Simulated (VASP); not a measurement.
# LaS (Fm-3m) in VASP: notebook, part 2 of 2

VASP 6.6.1. Earlier steps stand in the parts before.

**5. Single point, PBEsol**

This run uses another cell than the first one, of 19.82 Å³/atom.

File INCAR:

```
PREC     = Accurate       # precision mode
ENCUT    = 500            # plane-wave cutoff, eV
EDIFF    = 1E-6           # SCF threshold, eV
ISMEAR   = 0              # smearing method
SIGMA    = 0.1            # smearing width, eV
LREAL    = F              # projectors in reciprocal space
LASPH    = T              # aspherical terms in the spheres
NELM     = 200            # most SCF steps
ALGO     = Normal         # electronic algorithm
ISIF     = 2              # what is computed and relaxed
LWAVE    = F              # write WAVECAR
LCHARG   = T              # write CHGCAR
GGA      = PS             # functional
LELF     = T              # ELF
LVHAR    = T            
NBANDS   = 16             # bands
GGA_COMPAT= F            
LMAXMIX  = 6              # l up to which the mixer works
```

File KPOINTS:

```
regular mesh
0
Gamma
  12 12 12
```

File POSCAR:

```
LaS
1.0
    0.0000000000      2.7063099995      2.7063099995
    2.7063099995      0.0000000000      2.7063099995
    2.7063099995      2.7063099995      0.0000000000
La S
1 1
Direct
    0.0000000000      0.0000000000      0.0000000000
    0.5000000000      0.5000000000      0.5000000000
```

Potentials or basis: VASP PAW PBE potentials, release 64 (La, S).

The run is started by

```sh
$ cat potpaw_PBE.64/La/POTCAR potpaw_PBE.64/S/POTCAR > POTCAR
$ mpirun -np 1 vasp_std > vasp.out
```

OUTCAR:

```text
PREC = Accurate
   ENCUT = 500
   EDIFF = 1E-6
   ISMEAR = 0
   LREAL = F
   LASPH = T
   NELM = 200
   ISIF = 2
   GGA = PS

 ion  position               nearest neighbor table
   1  0.000  0.000  0.000-   2 2.71   2 2.71   2 2.71   2 2.71   2 2.71   2 2.71
   2  0.500  0.500  0.500-   1 2.71   1 2.71   1 2.71   1 2.71   1 2.71   1 2.71

  LATTYP: Found a face centered cubic cell.
 ALAT       =     5.4126199990

  Lattice vectors:

 A1 = (   0.0000000000,   2.7063099995,   2.7063099995)
 A2 = (   2.7063099995,   0.0000000000,   2.7063099995)
 A3 = (   2.7063099995,   2.7063099995,   0.0000000000)

Analysis of symmetry for initial positions (statically):
=====================================================================
 Subroutine PRICEL returns:
 Original cell was already a primitive cell.

 Routine SETGRP: Setting up the symmetry group for a
 face centered cubic supercell.

 Subroutine GETGRP returns: Found 48 space group operations
 (whereof 48 operations were pure point group operations)
 out of a pool of 48 trial point group operations.

The static configuration has the point symmetry O_h .

Analysis of symmetry for dynamics (positions and initial velocities):
=====================================================================
 Subroutine PRICEL returns:
 Original cell was already a primitive cell.

 Routine SETGRP: Setting up the symmetry group for a
 face centered cubic supercell.

 Subroutine GETGRP returns: Found 48 space group operations
 (whereof 48 operations were pure point group operations)
 out of a pool of 48 trial point group operations.

The dynamic configuration has the point symmetry O_h .

 Subroutine INISYM returns: Found 48 space group operations
 (whereof 48 operations are pure point group operations),
 and found     1 'primitive' translations

[... 109 lines left out ...]
   ISMEAR =     0;   SIGMA  =   0.10  broadening in eV -4-tet -1-fermi 0-gaus
   EFERMI_NEDOS =   21; number of points for ismear=-14 and -15
   IALGO  =     38    algorithm
   IMIX   =      4    mixing-type and parameters
     AMIX     =   0.40;   BMIX     =  1.00
     AMIX_MAG =   1.60;   BMIX_MAG =  1.00
  volume/ion in A,a.u.               =      19.82       133.76
  Fermi-wavevector in a.u.,A,eV,Ry     =   1.234536  2.332934 20.736340  1.524078
  Thomas-Fermi vector in A             =   2.369222
   LORBIT       =      0    0 simple, 1 ext, 2 COOP (PROOUT), +10 PAW based schemes
   GGA     = PS    functional components
   LHFCALC =     F    Hartree Fock is set to
   AEXX    =    0.0000 exact exchange contribution
   IVDW    =     0    specifies the selected vdW correction
   LEPSILON=     F    determine dielectric tensor
   LRPA    =     F    only Hartree local field effects (RPA)
 non-spin polarized calculation
 Gauss-broadening in eV      SIGMA  =   0.10
  energy-cutoff  :      500.00
  volume of cell :       39.64
 maximum number of plane-waves:      1036
   NGX = 13   NGY = 13   NGZ = 13

 number of electron      16.9999999 magnetization

 Free energy of the ion-electron system (eV)
  ---------------------------------------------------
  ext. energy  EPLUGINS =         0.00000000
  ---------------------------------------------------
  free energy    TOTEN  =       -13.49099069 eV

  energy without entropy =      -13.48750991  energy(sigma->0) =      -13.48925030

 E-fermi :  11.1961     XC(G=0): -11.3215

 val. band max:       11.1770008673   @ k =  -0.0833   0.0833   0.0000
 cond. band min:      11.2241387344   @ k =  -0.3333   0.4167   0.1667
 fundamental gap:      0.0471378671
 Fermi energy:        11.1960839212

 k-point     1 :       0.0000    0.0000    0.0000
  band No.  band energies     occupation
      1     -21.0162      2.00000
      2      -4.3758      2.00000
      3      -4.3758      2.00000
      4      -4.3758      2.00000
      5      -2.8004      2.00000
      6       8.1226      2.00000
[... 433 lines left out ...]
      3      -4.8873      2.00000
      4      -4.5621      2.00000
      5      -0.4994      2.00000
      6       5.5642      2.00000
[... 8 lines left out ...]
     15      14.5875      0.00000
     16      15.2192      0.00000

 [... further k-points ...]

------------------------ aborting loop because EDIFF is reached ----------------------------------------

  FORCE on cell =-STRESS in cart. coord.  units (eV):
  Direction    XX          YY          ZZ          XY          YZ          ZX
  --------------------------------------------------------------------------------------
  -------------------------------------------------------------------------------------
  Total        7.3815717      7.3815717      7.3815717     -0.0000000     -0.0000000      0.0000000
  in kB      298.3299122    298.3299122    298.3299122     -0.0000000     -0.0000000      0.0000000
  external PRESSURE =     298.3299122 kB  Pullay stress =       0.0000000 kB

 VOLUME and BASIS-vectors are now :
 -----------------------------------------------------------------------------
  energy-cutoff  :      500.00
  volume of cell :       39.64
      direct lattice vectors                 reciprocal lattice vectors
     0.000000000  2.706310000  2.706310000    -0.184753410  0.184753410  0.184753410
     2.706310000  0.000000000  2.706310000     0.184753410 -0.184753410  0.184753410
     2.706310000  2.706310000  0.000000000     0.184753410  0.184753410 -0.184753410

 POSITION                                       TOTAL-FORCE (eV/Angst)
 -----------------------------------------------------------------------------------
      0.00000      0.00000      0.00000         0.000000      0.000000     -0.000000
      2.70631      2.70631      2.70631         0.000000      0.000000      0.000000
 -----------------------------------------------------------------------------------
    total drift:                                0.000000      0.000000      0.000000

  FREE ENERGIE OF THE ION-ELECTRON SYSTEM (eV)
  ---------------------------------------------------
  free  energy   TOTEN  =       -13.4909906917 eV

  energy  without entropy=      -13.4875099138  energy(sigma->0) =      -13.48925030
```

OSZICAR:

```text
N       E                     dE             d eps       ncg     rms          rms(c)
DAV:   1     0.127545806621E+03    0.12755E+03   -0.60623E+03  2456   0.142E+03
DAV:   2     0.112410281857E+01   -0.12642E+03   -0.10891E+03  2728   0.219E+02
DAV:   3    -0.129662298274E+02   -0.14090E+02   -0.13258E+02  3424   0.939E+01
DAV:   4    -0.136635894437E+02   -0.69736E+00   -0.69231E+00  3976   0.181E+01
DAV:   5    -0.136852432582E+02   -0.21654E-01   -0.21652E-01  3184   0.267E+00    0.774E+00
DAV:   6    -0.135206626452E+02    0.16458E+00   -0.31839E-01  3312   0.274E+00    0.497E+00
DAV:   7    -0.134915099896E+02    0.29153E-01   -0.11628E-01  3920   0.220E+00    0.164E+00
DAV:   8    -0.134908550564E+02    0.65493E-03   -0.22253E-02  3992   0.120E+00    0.212E-01
DAV:   9    -0.134906599272E+02    0.19513E-03   -0.30073E-03  3904   0.518E-01    0.859E-02
DAV:  10    -0.134908445804E+02   -0.18465E-03   -0.82205E-04  3384   0.226E-01    0.395E-02
DAV:  11    -0.134909384332E+02   -0.93853E-04   -0.49368E-04  4376   0.159E-01    0.352E-02
DAV:  12    -0.134909795758E+02   -0.41143E-04   -0.17907E-04  3248   0.972E-02    0.186E-02
DAV:  13    -0.134909862630E+02   -0.66873E-05   -0.36871E-05  4368   0.365E-02    0.148E-02
DAV:  14    -0.134909904340E+02   -0.41710E-05   -0.33666E-05  3200   0.419E-02    0.806E-03
DAV:  15    -0.134909906917E+02   -0.25765E-06   -0.31011E-06  2984   0.133E-02
   1 F= -.13490991E+02 E0= -.13489250E+02  d E =-.348078E-02
```

Run time: 29 s. Hardware: 1 thread of Intel Xeon 8481C, shared host; peak memory 0.2 GiB.

Results:

- Free energy: -13.4910 eV
- Pressure: 29.8 GPa
- Band gap on the k mesh: zero (an odd number of electrons rules out a gap without spin polarisation)

Levels at points of the mesh, in eV from the Fermi level:
```tsv
k point	band 6	band 7	band 8	band 9	band 10	band 11
(0.00, 0.00, 0.00)	-3.07	-3.07	-3.07	0.13	0.13	0.13
(0.50, 0.00, 0.00)	-6.19	-5.22	-5.22	1.80	2.42	2.42
(0.50, 0.50, 0.00)	-2.73	-2.73	-2.59	-2.51	2.82	2.83
```

Caveat: the cell stands under pressure; the PAW data sets were made with another functional, which shifts forces and pressure a little; spin-orbit coupling is left out, which moves the levels of the heavy elements; an odd number of electrons without spin polarisation forces a metal; a magnetic or distorted state may lie lower.

**6. The runs side by side**

| cell | k mesh | gap on the mesh (eV) | pressure (GPa) |
| --- | --- | --- | --- |
| a = 3.746 Å, angles 60.0°, 2 atoms | 14 × 14 × 14 | none | 44.8 |
| a = 3.681 Å, angles 60.0°, 2 atoms | 14 × 14 × 14 | none | 59.8 |
| a = 3.911 Å, angles 60.0°, 2 atoms | 14 × 14 × 14 | none | 17.9 |
| a = 3.827 Å, angles 60.0°, 2 atoms | 12 × 12 × 12 | none | 29.8 |

Alike in all rows: task single point; level PBEsol; potentials or basis VASP PAW PBE potentials, release 64 (La, S); no spin polarisation; cutoff (eV) 500; smearing gaussian 0.1 eV.

Caveats: the cell stands under pressure; the PAW data sets were made with another functional, which shifts forces and pressure a little; spin-orbit coupling is left out, which moves the levels of the heavy elements; an odd number of electrons without spin polarisation forces a metal; a magnetic or distorted state may lie lower.

Absolute energies hang on the potentials; compare differences alone.

The gap in the log of VASP goes by the Fermi energy; the results here count the filled bands.